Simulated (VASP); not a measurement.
# BaPbO3 (Imma) in VASP: single point with r2SCAN

Aim: the single point of BaPbO3 with r2SCAN.

All numbers are computed with VASP 6.6.1; they aren't measurements. Logs are shortened: lines on timing, memory, paths and dates and some standing lists are left out, and cuts for length are marked.

## (1) The cell of the first run

It takes space group Imma (No. 74, orthorhombic). The conventional cell has a = 6.007 Å, b = 8.476 Å, c = 6.063 Å, α = 90.00°, β = 90.00°, γ = 90.00°. Within 3.5 Å of Ba (site symmetry mm2) lie 12 O at 2.67 to 3.40 Å. Pb (site symmetry 2/m) has 6 O at 2.15 to 2.16 Å within 2.9 Å. O (site symmetry 2) has 2 Pb at 2.16 Å and 2 Ba at 2.79 Å within 2.9 Å. Within 2.9 Å of O (site symmetry mm2) lie 2 Pb at 2.15 Å and 1 Ba at 2.67 Å.

## (2) Single point, r2SCAN

The input, POSCAR:

```
BaPbO3
1.0
   -3.0035000000      4.2380000000      3.0315000000
    3.0035000000     -4.2380000000      3.0315000000
    3.0035000000      4.2380000000     -3.0315000000
Ba Pb O
2 2 6
Direct
    0.2455644247      0.9955644247      0.2500000000
    0.7544355753      0.0044355753      0.7500000000
    0.5000000000      0.5000000000      0.0000000000
    0.0000000000      0.5000000000      0.5000000000
    0.2141707969      0.5000000000      0.2141707969
    0.7858292031      0.0000000000      0.2858292031
    0.7858292031      0.5000000000      0.7858292031
    0.2141707969      0.0000000000      0.7141707969
    0.6854757846      0.4354757846      0.2500000000
    0.3145242154      0.5645242154      0.7500000000
```

The input, INCAR.step1:

```
PREC = Accurate
ENCUT = 520
ISMEAR = -1
SIGMA = 0.05
LREAL = F
LASPH = T
NELM = 100
NBANDS = 53
GGA = PE
ALGO = Normal
EDIFF = 1E-4
LWAVE = T
LCHARG = F
```

The input, INCAR.step2:

```
PREC = Accurate
ENCUT = 520
EDIFF = 1E-6
ISMEAR = -1
SIGMA = 0.05
LREAL = F
LASPH = T
NELM = 100
ALGO = Normal
ISIF = 2
LWAVE = F
LCHARG = F
METAGGA = R2SCAN
LMIXTAU = T
NBANDS = 53
ISTART = 1
```

The input, KPOINTS:

```
Automatic mesh
0
Gamma
  4 4 4
```

Potentials or basis: VASP PAW PBE potentials, release 64 (Ba_sv, Pb_d, O).

Run with:

```
> cat potpaw_PBE.64/Ba_sv/POTCAR potpaw_PBE.64/Pb_d/POTCAR potpaw_PBE.64/O/POTCAR > POTCAR
> cp INCAR.step1 INCAR
> mpirun -np 1 vasp_std > vasp.out
> cp INCAR.step2 INCAR
> mpirun -np 1 vasp_std > vasp.out
```

OUTCAR:

```text
PREC = Accurate
   ENCUT = 520
   EDIFF = 1E-6
   ISMEAR = -1
   LREAL = F
   LASPH = T
   NELM = 100
   ISIF = 2
   METAGGA = R2SCAN
   ISTART = 1

 ion  position               nearest neighbor table
   1  0.246  0.996  0.250-   9 2.67   6 2.79   7 2.79   8 2.79   5 2.79  10 3.03  10 3.03   8 3.24
                             5 3.24   7 3.24   6 3.24   4 3.68   4 3.68   3 3.68   3 3.68   3 3.68
   2  0.754  0.004  0.750-  10 2.67   6 2.79   7 2.79   8 2.79   5 2.79   9 3.03   9 3.03   7 3.24
                             6 3.24   5 3.24   8 3.24   4 3.68   4 3.68   3 3.68   3 3.68   3 3.68
   3  0.500  0.500  0.000-   9 2.15  10 2.15   7 2.16   5 2.16   6 2.16   8 2.16   2 3.68   1 3.68
                             2 3.68   1 3.68   1 3.68   2 3.68   1 3.72   2 3.72
   4  0.000  0.500  0.500-   9 2.15  10 2.15   8 2.16   5 2.16   7 2.16   6 2.16   2 3.68   2 3.68
                             1 3.68   1 3.68   1 3.68   2 3.68   2 3.72   1 3.72
   5  0.214  0.500  0.214-   3 2.16   4 2.16   1 2.79   2 2.79   1 3.24   2 3.24
   6  0.786  0.000  0.286-   4 2.16   3 2.16   1 2.79   2 2.79   2 3.24   1 3.24
   7  0.786  0.500  0.786-   3 2.16   4 2.16   1 2.79   2 2.79   2 3.24   1 3.24
   8  0.214  0.000  0.714-   3 2.16   4 2.16   1 2.79   2 2.79   1 3.24   2 3.24
   9  0.685  0.435  0.250-   3 2.15   4 2.15   1 2.67   2 3.03   2 3.03
  10  0.315  0.565  0.750-   3 2.15   4 2.15   2 2.67   1 3.03   1 3.03

  LATTYP: Found a body centered orthorhombic cell.
 ALAT       =     6.0070000000
 B/A-ratio  =     1.0093224571
 C/A-ratio  =     1.4110204761

  Lattice vectors:

 A1 = (   3.0035000000,  -4.2380000000,  -3.0315000000)
 A2 = (  -3.0035000000,  -4.2380000000,   3.0315000000)
 A3 = (  -3.0035000000,   4.2380000000,  -3.0315000000)

Analysis of symmetry for initial positions (statically):
=====================================================================
 Subroutine PRICEL returns:
 Original cell was already a primitive cell.

 Routine SETGRP: Setting up the symmetry group for a
 body centered orthorhombic supercell.

 Subroutine GETGRP returns: Found  8 space group operations
 (whereof  4 operations were pure point group operations)
 out of a pool of  8 trial point group operations.

The static configuration has the point symmetry C_2h.
 The point group associated with its full space group is D_2h.

Analysis of symmetry for dynamics (positions and initial velocities):
=====================================================================
 Subroutine PRICEL returns:
 Original cell was already a primitive cell.

 Routine SETGRP: Setting up the symmetry group for a
 body centered orthorhombic supercell.

 Subroutine GETGRP returns: Found  8 space group operations
 (whereof  4 operations were pure point group operations)
 out of a pool of  8 trial point group operations.

The dynamic configuration has the point symmetry C_2h.
 The point group associated with its full space group is D_2h.

 Subroutine INISYM returns: Found  8 space group operations
 (whereof  4 operations are pure point group operations),
 and found     1 'primitive' translations

----------------------------------------------------------------------------------------

                                     Primitive cell

  volume of cell :     154.3498

  direct lattice vectors                    reciprocal lattice vectors
    -3.003500000  4.238000000  3.031500000     0.000000000  0.117980179  0.164934851
     3.003500000 -4.238000000  3.031500000     0.166472449  0.000000000  0.164934851
     3.003500000  4.238000000 -3.031500000     0.166472449  0.117980179  0.000000000

  length of vectors
     6.014287032  6.014287032  6.014287032     0.202787642  0.234342871  0.204040189

  position of ions in fractional coordinates (direct lattice)
     0.245564425  0.995564425  0.250000000
     0.754435575  0.004435575  0.750000000
     0.500000000  0.500000000  0.000000000
     0.000000000  0.500000000  0.500000000
     0.214170797  0.500000000  0.214170797
     0.785829203  0.000000000  0.285829203
     0.785829203  0.500000000  0.785829203
     0.214170797  0.000000000  0.714170797
     0.685475785  0.435475785  0.250000000
     0.314524215  0.564524215  0.750000000

  ion indices of the primitive-cell ions
   primitive index   ion index
                 1           1
                 2           2
                 3           3
                 4           4
                 5           5
                 6           6
                 7           7
                 8           8
                 9           9
                10          10

----------------------------------------------------------------------------------------

 KPOINTS: Automatic mesh

Automatic generation of k-mesh.
 Grid dimensions read from file:
 generate k-points for:    4    4    4

 Generating k-lattice:

  Cartesian coordinates                     Fractional coordinates (reciprocal lattice)
     0.000000000  0.029495045  0.041233713     0.250000000  0.000000000  0.000000000
     0.041618112  0.000000000  0.041233713     0.000000000  0.250000000  0.000000000
     0.041618112  0.029495045  0.000000000     0.000000000  0.000000000  0.250000000

  Length of vectors
     0.050696910  0.058585718  0.051010047

  Shift w.r.t. Gamma in fractional coordinates (k-lattice)
     0.000000000  0.000000000  0.000000000

 Subroutine IBZKPT returns following result:
 ===========================================

 Found     18 irreducible k-points:

 Following reciprocal coordinates:
            Coordinates               Weight
  0.000000  0.000000  0.000000      1.000000
  0.250000  0.000000 -0.000000      4.000000
  0.500000  0.000000 -0.000000      2.000000
  0.000000  0.250000 -0.000000      4.000000
  0.250000  0.250000 -0.000000      8.000000
  0.500000  0.250000 -0.000000      8.000000
[... 10 lines left out ...]
 -0.250000 -0.250000  0.250000      2.000000
  0.500000  0.500000  0.500000      1.000000
   k-points           NKPTS =     18   k-points in BZ     NKDIM =     18   number of bands    NBANDS=     53
   number of dos      NEDOS =    301   number of ions     NIONS =     10
   total plane-waves  NPLWV = 110592
   dimension x,y,z NGX =    48 NGY =   48 NGZ =   48
   dimension x,y,z NGXF=    96 NGYF=   96 NGZF=   96
   ions per type =               2   2   6
   NGX,Y,Z   is equivalent  to a cutoff of  13.27, 13.27, 13.27 a.u.
   NGXF,Y,Z  is equivalent  to a cutoff of  26.54, 26.54, 26.54 a.u.
 SYSTEM =  unknown system
   PREC   = accura    normal or accurate (medium, high low for compatibility)
   ISTART =      1    job   : 0-new  1-cont  2-samecut
   ICHARG =      0    charge: 1-file 2-atom 10-const
   ISPIN  =      1    spin polarized calculation?
   LNONCOLLINEAR =      F non collinear calculations
   LSORBIT =      F    spin-orbit coupling
   LASPH  =      T    aspherical Exc in radial PAW
   ENCUT  =  520.0 eV  38.22 Ry    6.18 a.u.  11.18 11.18 11.18*2*pi/ulx,y,z
   NELM   =    100;   NELMIN=  2; NELMDL=  0     # of ELM steps
   EDIFF  = 0.1E-05   stopping-criterion for ELM
   LREAL  =      F    real-space projection
   EDIFFG = 0.1E-04   stopping-criterion for IOM
   NSW    =      0    number of steps for IOM
   IBRION =     -1    ionic relax: 0-MD 1-quasi-New 2-CG
   NFREE  =      0    steps in history (QN), initial steepest desc. (CG)
   ISIF   =      2    stress and relaxation
   ISYM   =      2    0-nonsym 1-usesym 2-fastsym
   POTIM  = 0.5000    time-step for ionic-motion
   TEBEG  =    0.0;   TEEND  =   0.0 temperature during run
   PSTRESS=    0.0 pullay stress
   NELECT =      84.0000    total number of electrons
   NUPDOWN=      -1.0000    fix difference up-down
   EMIN   =  10.00;   EMAX   =-10.00  energy-range for DOS
   EFERMI =   0.00;   METHOD = LEGACY
   ISMEAR =    -1;   SIGMA  =   0.05  broadening in eV -4-tet -1-fermi 0-gaus
   EFERMI_NEDOS =   21; number of points for ismear=-14 and -15
   IALGO  =     38    algorithm
   IMIX   =      4    mixing-type and parameters
     AMIX     =   0.40;   BMIX     =  1.00
     AMIX_MAG =   1.60;   BMIX_MAG =  1.00
  volume/ion in A,a.u.               =      15.43       104.16
  Fermi-wavevector in a.u.,A,eV,Ry     =   1.336593  2.525795 24.306551  1.786481
  Thomas-Fermi vector in A             =   2.465208
   LORBIT       =      0    0 simple, 1 ext, 2 COOP (PROOUT), +10 PAW based schemes
   METAGGA = R2SCAN    functional components
   LHFCALC =     F    Hartree Fock is set to
   AEXX    =    0.0000 exact exchange contribution
   IVDW    =     0    specifies the selected vdW correction
   LEPSILON=     F    determine dielectric tensor
   LRPA    =     F    only Hartree local field effects (RPA)
 non-spin polarized calculation
  energy-cutoff  :      520.00
  volume of cell :      154.35
 maximum number of plane-waves:      4171
 NGX is ok and might be reduce to    48
   NGX = 23   NGY = 23   NGZ = 23

 number of electron      84.0000002 magnetization

 Free energy of the ion-electron system (eV)
  ---------------------------------------------------
  ext. energy  EPLUGINS =         0.00000000
  ---------------------------------------------------
  free energy    TOTEN  =      -220.21073453 eV

  energy without entropy =     -220.20933562  energy(sigma->0) =     -220.21003507

 E-fermi :   3.5343     XC(G=0): -11.3472

 val. band max:        3.3370308636   @ k =   0.0000   0.0000   0.0000
 cond. band min:       3.6451850818   @ k =   0.0000   0.0000   0.0000
 fundamental gap:      0.3081542182
 Fermi energy:         3.5343493397

 k-point     1 :       0.0000    0.0000    0.0000
  band No.  band energies     occupation
      1     -22.3958      2.00000
      2     -22.2603      2.00000
      3     -15.2400      2.00000
      4     -15.2050      2.00000
      5     -15.0081      2.00000
      6     -14.0209      2.00000
[... 45 lines left out ...]
     52      11.5269      0.00000
     53      11.5860      0.00000

 k-point     2 :       0.2500    0.0000   -0.0000
  band No.  band energies     occupation
      1     -22.3719      2.00000
      2     -22.2765      2.00000
      3     -15.1239      2.00000
      4     -15.0975      2.00000
      5     -14.9447      2.00000
      6     -14.3332      2.00000
[... 45 lines left out ...]
     52      11.7102      0.00000
     53      12.2164      0.00000

 k-point     3 :       0.5000    0.0000   -0.0000
  band No.  band energies     occupation
      1     -22.3258      2.00000
      2     -22.3146      2.00000
      3     -14.8258      2.00000
      4     -14.8005      2.00000
      5     -14.7805      2.00000
      6     -14.7553      2.00000
[... 45 lines left out ...]
     52      11.7069      0.00000
     53      11.9191      0.00000
[... 729 lines left out ...]
 k-point    17 :      -0.2500   -0.2500    0.2500
  band No.  band energies     occupation
      1     -22.3417      2.00000
      2     -22.2986      2.00000
      3     -15.2139      2.00000
      4     -14.8044      2.00000
      5     -14.7534      2.00000
      6     -14.7513      2.00000
[... 45 lines left out ...]
     52      11.9235      0.00000
     53      11.9772      0.00000

 k-point    18 :       0.5000    0.5000    0.5000
  band No.  band energies     occupation
      1     -22.3406      2.00000
      2     -22.2929      2.00000
      3     -15.2498      2.00000
      4     -15.1971      2.00000
      5     -15.1713      2.00000
      6     -14.1280      2.00000
[... 45 lines left out ...]
     52      12.2980      0.00000
     53      12.4230      0.00000

------------------------ aborting loop because EDIFF is reached ----------------------------------------

  FORCE on cell =-STRESS in cart. coord.  units (eV):
  Direction    XX          YY          ZZ          XY          YZ          ZX
  --------------------------------------------------------------------------------------
  -------------------------------------------------------------------------------------
  Total        3.8038780      3.9076566      4.6225215      0.0000000     -0.0000000      0.0000000
  in kB       39.4848971     40.5621362     47.9825546      0.0000000     -0.0000000      0.0000000
  external PRESSURE =      42.6765293 kB  Pullay stress =       0.0000000 kB

 VOLUME and BASIS-vectors are now :
 -----------------------------------------------------------------------------
  energy-cutoff  :      520.00
  volume of cell :      154.35
      direct lattice vectors                 reciprocal lattice vectors
    -3.003500000  4.238000000  3.031500000     0.000000000  0.117980179  0.164934851
     3.003500000 -4.238000000  3.031500000     0.166472449  0.000000000  0.164934851
     3.003500000  4.238000000 -3.031500000     0.166472449  0.117980179  0.000000000

 POSITION                                       TOTAL-FORCE (eV/Angst)
 -----------------------------------------------------------------------------------
      3.00350     -2.11900      3.00461        -0.000000      0.000000      0.005935
      0.00000      6.35700      0.02689        -0.000000      0.000000     -0.005935
      0.00000      0.00000      3.03150        -0.000000      0.000000      0.000000
      3.00350      0.00000      0.00000        -0.000000      0.000000      0.000000
      1.50175     -0.30369      1.51575        -0.000000      0.032208      0.000000
     -1.50175      4.54169      1.51575        -0.000000     -0.032208      0.000000
      1.50175      4.54169      1.51575        -0.000000     -0.032208      0.000000
      1.50175      3.93431     -1.51575        -0.000000      0.032208      0.000000
      0.00000      2.11900      2.64029         0.000000     -0.000000      0.049455
      3.00350      2.11900      0.39121         0.000000      0.000000     -0.049455
 -----------------------------------------------------------------------------------
    total drift:                               -0.000000      0.000000     -0.000000

  FREE ENERGIE OF THE ION-ELECTRON SYSTEM (eV)
  ---------------------------------------------------
  free  energy   TOTEN  =      -220.2107345341 eV

  energy  without entropy=     -220.2093356155  energy(sigma->0) =     -220.21003507
```

It took 9 min on 1 thread of Intel Xeon Platinum 8488C (Sapphire Rapids), shared host; peak memory 0.43 GiB.

Results:

- Free energy: -220.2107 eV
- Pressure: 4.3 GPa
- Largest force: 0.049 eV/Å
- Band gap on the k mesh: 0.31 eV, direct

Forces in eV/Å, atoms in the order of the input:
```
Ba   0.000  0.000  0.006
Ba   0.000  0.000 -0.006
Pb   0.000  0.000  0.000
Pb   0.000  0.000  0.000
O    0.000  0.032  0.000
O    0.000 -0.032  0.000
O    0.000 -0.032  0.000
O    0.000  0.032  0.000
O    0.000  0.000  0.049
O    0.000  0.000 -0.049
```

Stress tensor (GPa, compression positive):
```
3.95 0.00 0.00
0.00 4.06 0.00
0.00 0.00 4.80
```

Caveat: the PAW data sets were made with another functional, which shifts forces and pressure a little; spin-orbit coupling is left out, which moves the levels of the heavy elements.
